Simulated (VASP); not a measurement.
# Native point defects of InSe, part 10 of 12

Aim: formation energies of the vacancies and antisites of InSe, in the two limits of its composition. The start is a cell from a database of measured crystal structures.

VASP 6.6.1, plane waves and PAW; the level of theory is named at each step.

So far, formation energy of the neutral defect (eV): step 11 (energies of this defect, 31 atoms, defect vacancy, element …) 2.90; step 15 (In16Se15, element Se, defect Se vacancy) 2.19.

The database entry behind the starting cell differs from later determinations by our own check (c about 1.7 % long), so it need not match the best structure at ambient conditions.

### Step 16. The defect cell, 32 atoms, charge 0, defect In on the Se site

This step: PBEsol, spin-polarised, with small moments to start from; plane waves and PAW (In, Se) (VASP 6.6.1).

System of this step: In17Se15. The cell holds 32 atoms: 17 In and 15 Se. Its edges and angles: a = 8.057 Å, b = 8.057 Å, c = 17.014 Å, α = 90.0°, β = 90.0°, γ = 120.0°. It derives from InSe. Nearest the centre at fractional (0.333, 0.167, 0.407): In17 at 0.07 Å, In6 at 2.68 Å, In7 at 2.68 Å, In5 at 2.73 Å, Se29 at 3.93 Å, Se31 at 3.93 Å, Se30 at 3.93 Å, Se19 at 4.03 Å.

INCAR

```
SYSTEM = In17Se15
PREC = Normal
ENCUT = 300
EDIFF = 1E-05
NELM = 120
ISMEAR = 0
SIGMA = 0.05
LREAL = Auto
ALGO = Fast
GGA = PS
ISPIN = 2
MAGMOM = 0 0 0 0 0.6 0.6 0.6 0 0 0 0 0 0 0 0 0 0.6 0 0 0 0 0 0 0 0 0 0 0 0 0 0 0
LORBIT = 11
LWAVE = True
LCHARG = .TRUE.
NCORE = 8
IBRION = 2
NSW = 50
ISIF = 2
EDIFFG = -0.03
POTIM = 0.4
MAXMIX = 40
ISYM = 0
```

POSCAR

```
In17Se15
1.0
    8.0572075968      0.0000000000      0.0000000000
   -4.0286037984      6.9777464624      0.0000000000
    0.0000000000      0.0000000000     17.0140360012
In Se
17 15
Direct
    0.3333333300      0.1666666700      0.8314070600
    0.3333333300      0.6666666700      0.8314070600
    0.8333333300      0.1666666700      0.8314070600
    0.8333333300      0.6666666700      0.8314070600
    0.1575393700      0.3323926600      0.3292102000
    0.1627701700      0.8309933600      0.3308493400
    0.6704404000      0.3378155000      0.3311804200
    0.6666666700      0.8333333300      0.3314070600
    0.3333333300      0.1666666700      0.6685929400
    0.3333333300      0.6666666700      0.6685929400
    0.8333333300      0.1666666700      0.6685929400
    0.8333333300      0.6666666700      0.6685929400
    0.1666666700      0.3333333300      0.1685929400
    0.1666666700      0.8333333300      0.1685929400
    0.6666666700      0.3333333300      0.1685929400
    0.6666666700      0.8333333300      0.1685929400
    0.3428685600      0.1723208000      0.4076363800
    0.3333333300      0.6666666700      0.4070062300
    0.8333333300      0.1666666700      0.4070062300
    0.8333333300      0.6666666700      0.4070062300
    0.1666666700      0.3333333300      0.9070062300
    0.1666666700      0.8333333300      0.9070062300
    0.6666666700      0.3333333300      0.9070062300
    0.6666666700      0.8333333300      0.9070062300
    0.3333333300      0.1666666700      0.0929937700
    0.3333333300      0.6666666700      0.0929937700
    0.8333333300      0.1666666700      0.0929937700
    0.8333333300      0.6666666700      0.0929937700
    0.1666666700      0.3333333300      0.5929937700
    0.1666666700      0.8333333300      0.5929937700
    0.6666666700      0.3333333300      0.5929937700
    0.6666666700      0.8333333300      0.5929937700
```

KPOINTS

```
Automatic mesh
0
Gamma
2 2 1
0 0 0
```

The projector-augmented-wave data sets are In and Se (PBE family, release 64).

The run is started by

```
mpirun -np 8 vasp_std
```

The log of the run:

```text
[... set-up lines as in an earlier step ...]
 entering main loop
       N       E                     dE             d eps       ncg     rms          rms(c)
DAV:   1     0.582612788495E+03    0.58261E+03   -0.36466E+04  1448   0.815E+02
DAV:   2    -0.525803133567E+02   -0.63519E+03   -0.61208E+03  1712   0.166E+02
DAV:   3    -0.121571578579E+03   -0.68991E+02   -0.68066E+02  1632   0.592E+01
DAV:   4    -0.123642333464E+03   -0.20708E+01   -0.20323E+01  1736   0.106E+01
[...]
RMM:  15    -0.119935771580E+03   -0.33777E-03   -0.60563E-04  1436   0.380E-02    0.315E-02
RMM:  16    -0.119935799733E+03   -0.28153E-04   -0.17026E-04  1367   0.192E-02    0.214E-02
RMM:  17    -0.119935806850E+03   -0.71165E-05   -0.37976E-05  1037   0.101E-02
   1 F= -.11993581E+03 E0= -.11993049E+03  d E =-.119936E+03  mag=     0.4516
[... from here on, the cycles between the ionic steps are left out ...]
   2 F= -.12003978E+03 E0= -.12003562E+03  d E =-.103971E+00  mag=     0.4962
   4 F= -.12012239E+03 E0= -.12011683E+03  d E =-.186582E+00  mag=     0.5604
   7 F= -.12024411E+03 E0= -.12023697E+03  d E =-.103815E+00  mag=     0.5582
  10 F= -.12030285E+03 E0= -.12029822E+03  d E =-.587426E-01  mag=     0.4919
  13 F= -.12036395E+03 E0= -.12035915E+03  d E =-.399073E-01  mag=     0.4967
  16 F= -.12041266E+03 E0= -.12040782E+03  d E =-.160012E-01  mag=     0.4915
  19 F= -.12044754E+03 E0= -.12044178E+03  d E =-.508802E-01  mag=     0.5426
  22 F= -.12046957E+03 E0= -.12046333E+03  d E =-.220341E-01  mag=     0.6736
  25 F= -.12049286E+03 E0= -.12048656E+03  d E =-.847106E-02  mag=     0.7161
  28 F= -.12050310E+03 E0= -.12049595E+03  d E =-.655317E-02  mag=     0.6312
  31 F= -.12050679E+03 E0= -.12049957E+03  d E =-.361238E-02  mag=     0.5836
  34 F= -.12050918E+03 E0= -.12050202E+03  d E =-.859853E-03  mag=     0.5857
  35 F= -.12050947E+03 E0= -.12050234E+03  d E =-.114375E-02  mag=     0.5900
  36 F= -.12051006E+03 E0= -.12050294E+03  d E =-.589770E-03  mag=     0.5873
 trial-energy change:   -0.000590  1 .order   -0.000552   -0.000699   -0.000405
 step:   3.0218(harm=  3.0218)  dis= 0.00764  next Energy=  -120.510298 (dE=-0.830E-03)
 reached required accuracy - stopping structural energy minimisation
 writing wavefunctions
```

The job ended after 8.4 min (8 MPI ranks of AMD EPYC 7R43, shared host; peak memory 1.1 GiB).

Parts of OUTCAR (step 16):

```text
  Total       -0.6730156     -0.7650953      1.8641561      0.0849952      0.0880796      0.0973295
  in kB       -1.1272718     -1.2815012      3.1223802      0.1423632      0.1475294      0.1630227
  external PRESSURE =       0.2378691 kB  Pullay stress =       0.0000000 kB

 POSITION                                       TOTAL-FORCE (eV/Angst)
 -----------------------------------------------------------------------------------
      2.01285      1.16146     14.19308         0.004922      0.002208      0.000735
     -0.01011      4.64615     14.10063         0.007254      0.005353      0.017100
      6.04682      1.16902     14.11304        -0.000584     -0.007951      0.019835
      4.03746      4.65224     14.11120        -0.006356      0.002779      0.018956
      0.08956      2.26038      5.62336        -0.000517     -0.010965     -0.018694
     -2.02906      5.94597      5.63602         0.001939     -0.003344     -0.029603
      3.97066      2.29426      5.58776        -0.003692     -0.009959     -0.010655
      2.00016      5.80803      5.62782        -0.000231      0.001286      0.005362
      2.01779      1.16408     11.43182         0.006415      0.004313      0.001695
      0.00195      4.65430     11.32332         0.004659      0.002215     -0.015902
      6.05115      1.15738     11.33849        -0.002746      0.001384     -0.017247
      4.02957      4.66387     11.33610        -0.004378     -0.000622     -0.007068
     -0.03368      2.33584      2.83116         0.012079     -0.007879     -0.008879
     -2.02516      5.78328      2.83977         0.001173      0.015164     -0.010491
[...]
-----------------------------------------------------------------------------------
    total drift:                               -0.017751     -0.014361      0.013195

  FREE ENERGIE OF THE ION-ELECTRON SYSTEM (eV)
  ---------------------------------------------------
  free  energy   TOTEN  =      -120.5100580798 eV

  energy  without entropy=     -120.4958134263  energy(sigma->0) =     -120.50293575

 magnetization (x)
# of ion       s       p       d       tot
------------------------------------------
    1        0.001   0.001   0.000   0.002
    2        0.003   0.004   0.000   0.007
    3        0.003   0.004   0.000   0.007
    4        0.003   0.004   0.000   0.007
    5        0.002   0.028   0.003   0.033
    6        0.003   0.028   0.003   0.034
    7        0.002   0.028   0.003   0.033
    8        0.000   0.000  -0.000   0.000
    9        0.001   0.001   0.000   0.003
   10        0.002   0.012   0.001   0.015
   11        0.001   0.012   0.001   0.015
   12        0.001   0.012   0.001   0.014
   13        0.012   0.012   0.001   0.025
[...]
--------------------------------------------------
tot          0.130   0.293   0.020   0.443

[... 3 parts as in an earlier step ...]

[... 1 further part left out ...]
[key lines of the parts left out:]
E-fermi :   3.2302
```

The run ended after 36 ionic steps, 0.574 eV below its first step, once the forces on the free atoms met EDIFFG = -0.03.

In left its start by 0.91 Å, and its nearest neighbours now lie at 3.13, 3.14 and 3.15 Å.

Levels at the Fermi energy are partly filled: the carrier is shared among close levels or spread over a band.

### Step 17. The defect cell, 32 atoms, charge 2, defect In on the Se site

This cell carries charge +2, set by NELECT and balanced by a uniform background.

Edit INCAR of step 16 so:

```diff
@@ -10,2 +10,3 @@
 GGA = PS
+NELECT = 139
 ISPIN = 2
@@ -14,3 +15,3 @@
 LWAVE = True
-LCHARG = .TRUE.
+LCHARG = .FALSE.
 NCORE = 8
```

Edit POSCAR of step 16 so:

```diff
@@ -12,5 +12,5 @@
     0.8333333300      0.6666666700      0.8314070600
-    0.1575393700      0.3323926600      0.3292102000
-    0.1627701700      0.8309933600      0.3308493400
-    0.6704404000      0.3378155000      0.3311804200
+    0.1635743700      0.3326329200      0.3305569600
+    0.1689817900      0.8335041100      0.3308913800
+    0.6632024400      0.3322275700      0.3314214100
     0.6666666700      0.8333333300      0.3314070600
@@ -24,3 +24,3 @@
     0.6666666700      0.8333333300      0.1685929400
-    0.3428685600      0.1723208000      0.4076363800
+    0.3374598100      0.1704981300      0.4075719700
     0.3333333300      0.6666666700      0.4070062300
```

KPOINTS is that of step 16.

The run is started by

```
mpirun -np 8 vasp_std
```

The log of the run:

```text
[... set-up lines as in an earlier step ...]
 entering main loop
       N       E                     dE             d eps       ncg     rms          rms(c)
DAV:   1     0.566930365785E+03    0.56693E+03   -0.35764E+04  1400   0.811E+02
DAV:   2    -0.577550903727E+02   -0.62469E+03   -0.60334E+03  1654   0.165E+02
DAV:   3    -0.126657111525E+03   -0.68902E+02   -0.67956E+02  1624   0.594E+01
DAV:   4    -0.128685599154E+03   -0.20285E+01   -0.20086E+01  1712   0.107E+01
DAV:   5    -0.128741771777E+03   -0.56173E-01   -0.55995E-01  1762   0.162E+00BRMIX: very serious problems
 the old and the new charge density differ
 old charge density:   141.00000 new  139.00000
    0.185E+01
RMM:   6    -0.125540225333E+03    0.32015E+01   -0.52917E+00  1392   0.381E+00    0.109E+01
RMM:   7    -0.125289035706E+03    0.25119E+00   -0.53011E+00  1402   0.358E+00    0.284E+00
RMM:   8    -0.125170808291E+03    0.11823E+00   -0.59286E-01  1392   0.181E+00    0.125E+00
RMM:   9    -0.125189703079E+03   -0.18895E-01   -0.16491E-01  1395   0.851E-01    0.677E-01
[...]
3 F= -.12608369E+03 E0= -.12607259E+03  d E =-.871280E+00  mag=    -0.0174
   5 F= -.12620381E+03 E0= -.12619434E+03  d E =-.120120E+00  mag=    -0.0568
   7 F= -.12635342E+03 E0= -.12634393E+03  d E =-.149611E+00  mag=    -0.0117
   9 F= -.12640854E+03 E0= -.12640373E+03  d E =-.551179E-01  mag=    -0.4945
  11 F= -.12647206E+03 E0= -.12646244E+03  d E =-.635185E-01  mag=    -0.0077
  13 F= -.12651720E+03 E0= -.12651234E+03  d E =-.451380E-01  mag=     0.5032
  15 F= -.12653828E+03 E0= -.12653338E+03  d E =-.207668E-01  mag=     0.4950
  17 F= -.12654920E+03 E0= -.12654418E+03  d E =-.912331E-02  mag=     0.4999
  19 F= -.12655555E+03 E0= -.12655050E+03  d E =-.589354E-02  mag=     0.4991
  21 F= -.12655951E+03 E0= -.12655444E+03  d E =-.365287E-02  mag=     0.4927
  23 F= -.12656151E+03 E0= -.12655646E+03  d E =-.186542E-02  mag=     0.4920
  25 F= -.12656227E+03 E0= -.12655722E+03  d E =-.751691E-03  mag=     0.4948
  26 F= -.12656227E+03 E0= -.12655723E+03  d E =-.759046E-03  mag=     0.4930
  27 F= -.12656299E+03 E0= -.12655795E+03  d E =-.716785E-03  mag=     0.4924
 trial-energy change:   -0.000717  1 .order   -0.000676   -0.000838   -0.000513
 step:   4.7074(harm=  7.1708)  dis= 0.00733  next Energy=  -126.563181 (dE=-0.908E-03)
 reached required accuracy - stopping structural energy minimisation
 writing wavefunctions
```

Wall time 9.7 min (8 MPI ranks); peak memory 1.1 GiB; 77 min of CPU time.

From OUTCAR (step 17):

```text
  Total      -14.9653476    -14.8972882    -19.1133174      0.0085264     -0.0397582     -0.0143411
  in kB      -25.0663042    -24.9523075    -32.0139725      0.0142814     -0.0665932     -0.0240207
  external PRESSURE =     -27.3441947 kB  Pullay stress =       0.0000000 kB

 POSITION                                       TOTAL-FORCE (eV/Angst)
 -----------------------------------------------------------------------------------
      2.01336      1.16175     14.26605        -0.000903     -0.000827      0.001408
     -0.01604      4.64317     14.04970        -0.001840     -0.002759      0.006310
      6.04179      1.17973     14.05055        -0.001543      0.003459      0.001484
      4.04258      4.64228     14.04985         0.001725     -0.003000      0.000651
     -0.02583      2.34763      5.64214         0.000858      0.011030      0.013085
     -2.01260      5.79365      5.65075         0.013338      0.000949      0.007338
      4.05299      2.34468      5.64532         0.006605      0.000189      0.015298
      2.01882      5.81839      5.66564        -0.013485     -0.001580      0.019980
      2.01242      1.16055     11.52499         0.000463     -0.000918     -0.019048
      0.03574      4.67317     11.24105        -0.004735     -0.002735      0.000724
      6.04096      1.11938     11.24156        -0.003452      0.008762     -0.006761
      3.99006      4.67281     11.24076         0.007102     -0.005929     -0.005614
      0.02011      2.31431      2.82882        -0.012500      0.008276      0.005496
     -2.01390      5.83590      2.83412         0.002964     -0.017590      0.002327
[...]
-----------------------------------------------------------------------------------
    total drift:                                0.004971      0.009536      0.000192

  FREE ENERGIE OF THE ION-ELECTRON SYSTEM (eV)
  ---------------------------------------------------
  free  energy   TOTEN  =      -126.5629899562 eV

  energy  without entropy=     -126.5529098146  energy(sigma->0) =     -126.55794989

 magnetization (x)
# of ion       s       p       d       tot
------------------------------------------
    1       -0.000   0.000  -0.000  -0.000
    2        0.001   0.002   0.000   0.003
    3        0.001   0.002   0.000   0.003
    4        0.001   0.002   0.000   0.003
    5        0.008   0.045   0.001   0.054
    6        0.008   0.043   0.001   0.052
    7        0.008   0.045   0.001   0.055
    8        0.000   0.000  -0.000   0.001
    9        0.001  -0.000   0.000   0.001
   10       -0.000   0.002   0.000   0.003
   11       -0.000   0.002   0.000   0.003
   12       -0.000   0.002   0.000   0.003
   13        0.003   0.009   0.001   0.014
[...]
--------------------------------------------------
tot          0.044   0.278   0.018   0.339

[... 3 parts as in an earlier step ...]

[... 1 further part left out ...]
[key lines of the parts left out:]
E-fermi :   2.6014
```

The run ended after 27 ionic steps, 1.351 eV below its first step, once the forces on the free atoms met EDIFFG = -0.03.

In left its start by 0.97 Å, and its nearest neighbours now lie at 3.06, 3.06 and 3.06 Å.

Levels at the Fermi energy are partly filled: the carrier is shared among close levels or spread over a band.

### Step 18. Energies of this defect, 32 atoms, defect substitution, element Se

This step: point defect, PBEsol; plane waves and PAW (VASP 6.6.1).

Derived from the runs above.

The formation energy is the energy of the relaxed defect cell less that of the perfect cell, with each removed atom booked to its reference and each added atom taken from it. For charge q, q times the Fermi level (the perfect cell's valence-band top plus E_F) and an image-charge term are added.

References, in eV an atom: In -2.971 (crystal I4/mmm) and Se -3.850 (crystal P3_121). They were run at the supercell's cutoff and functional, without U, and count both elements from their own phases.

By charge state:

```tsv
charge	formation energy, Fermi level at the valence-band top (eV)	of which image charge (eV)	shift of the far core potentials (eV)	moment (μB)	largest move from the displaced start (Å)
0	2.314	0.000	-0.017	0.59	0.90
+2	1.771	0.265	0.092	0.49	0.96
```

The image-charge term is the point-charge Madelung energy over a dielectric constant of 15.40 (electrons and ions), scaled by 1 − (1 − 1/ε)/3. The potential shift aligns the single-particle levels and is not added to the energies; levels within 0.4 eV of an edge, or in cells whose shift exceeds 0.2 eV, are left out, since at this cell size they may be band states; some may be the defect's own.

Levels between neighbouring charges run, above the valence-band top: (+2/0) at 0.27 eV. The gap of the perfect cell on its mesh is 0.39 eV; a level outside it means that one of its two charges is never the lower one for a Fermi level in the gap. Charges between those run are missing, so a level across them need not be a real transition.

[end of part 10 of 12]

[Lines on the potential files, build, host, timing and source positions are cut from VASP's logs without a mark.]

[Logs are printed without paths, hosts, clocks, repeated set-up lines and the standing remarks that a program may print on its own settings, such as how far it seeks lower states.]

[Hosts, paths, dates, database ids (printed as entryN), source tags and the programs' standing remarks are cut or masked in the printed files.]

[In band tables of VASP the shares of atoms and orbitals are scaled to a sum of 1 inside the atoms' spheres.]

[Runs that stopped without an error message from VASP are left out.]
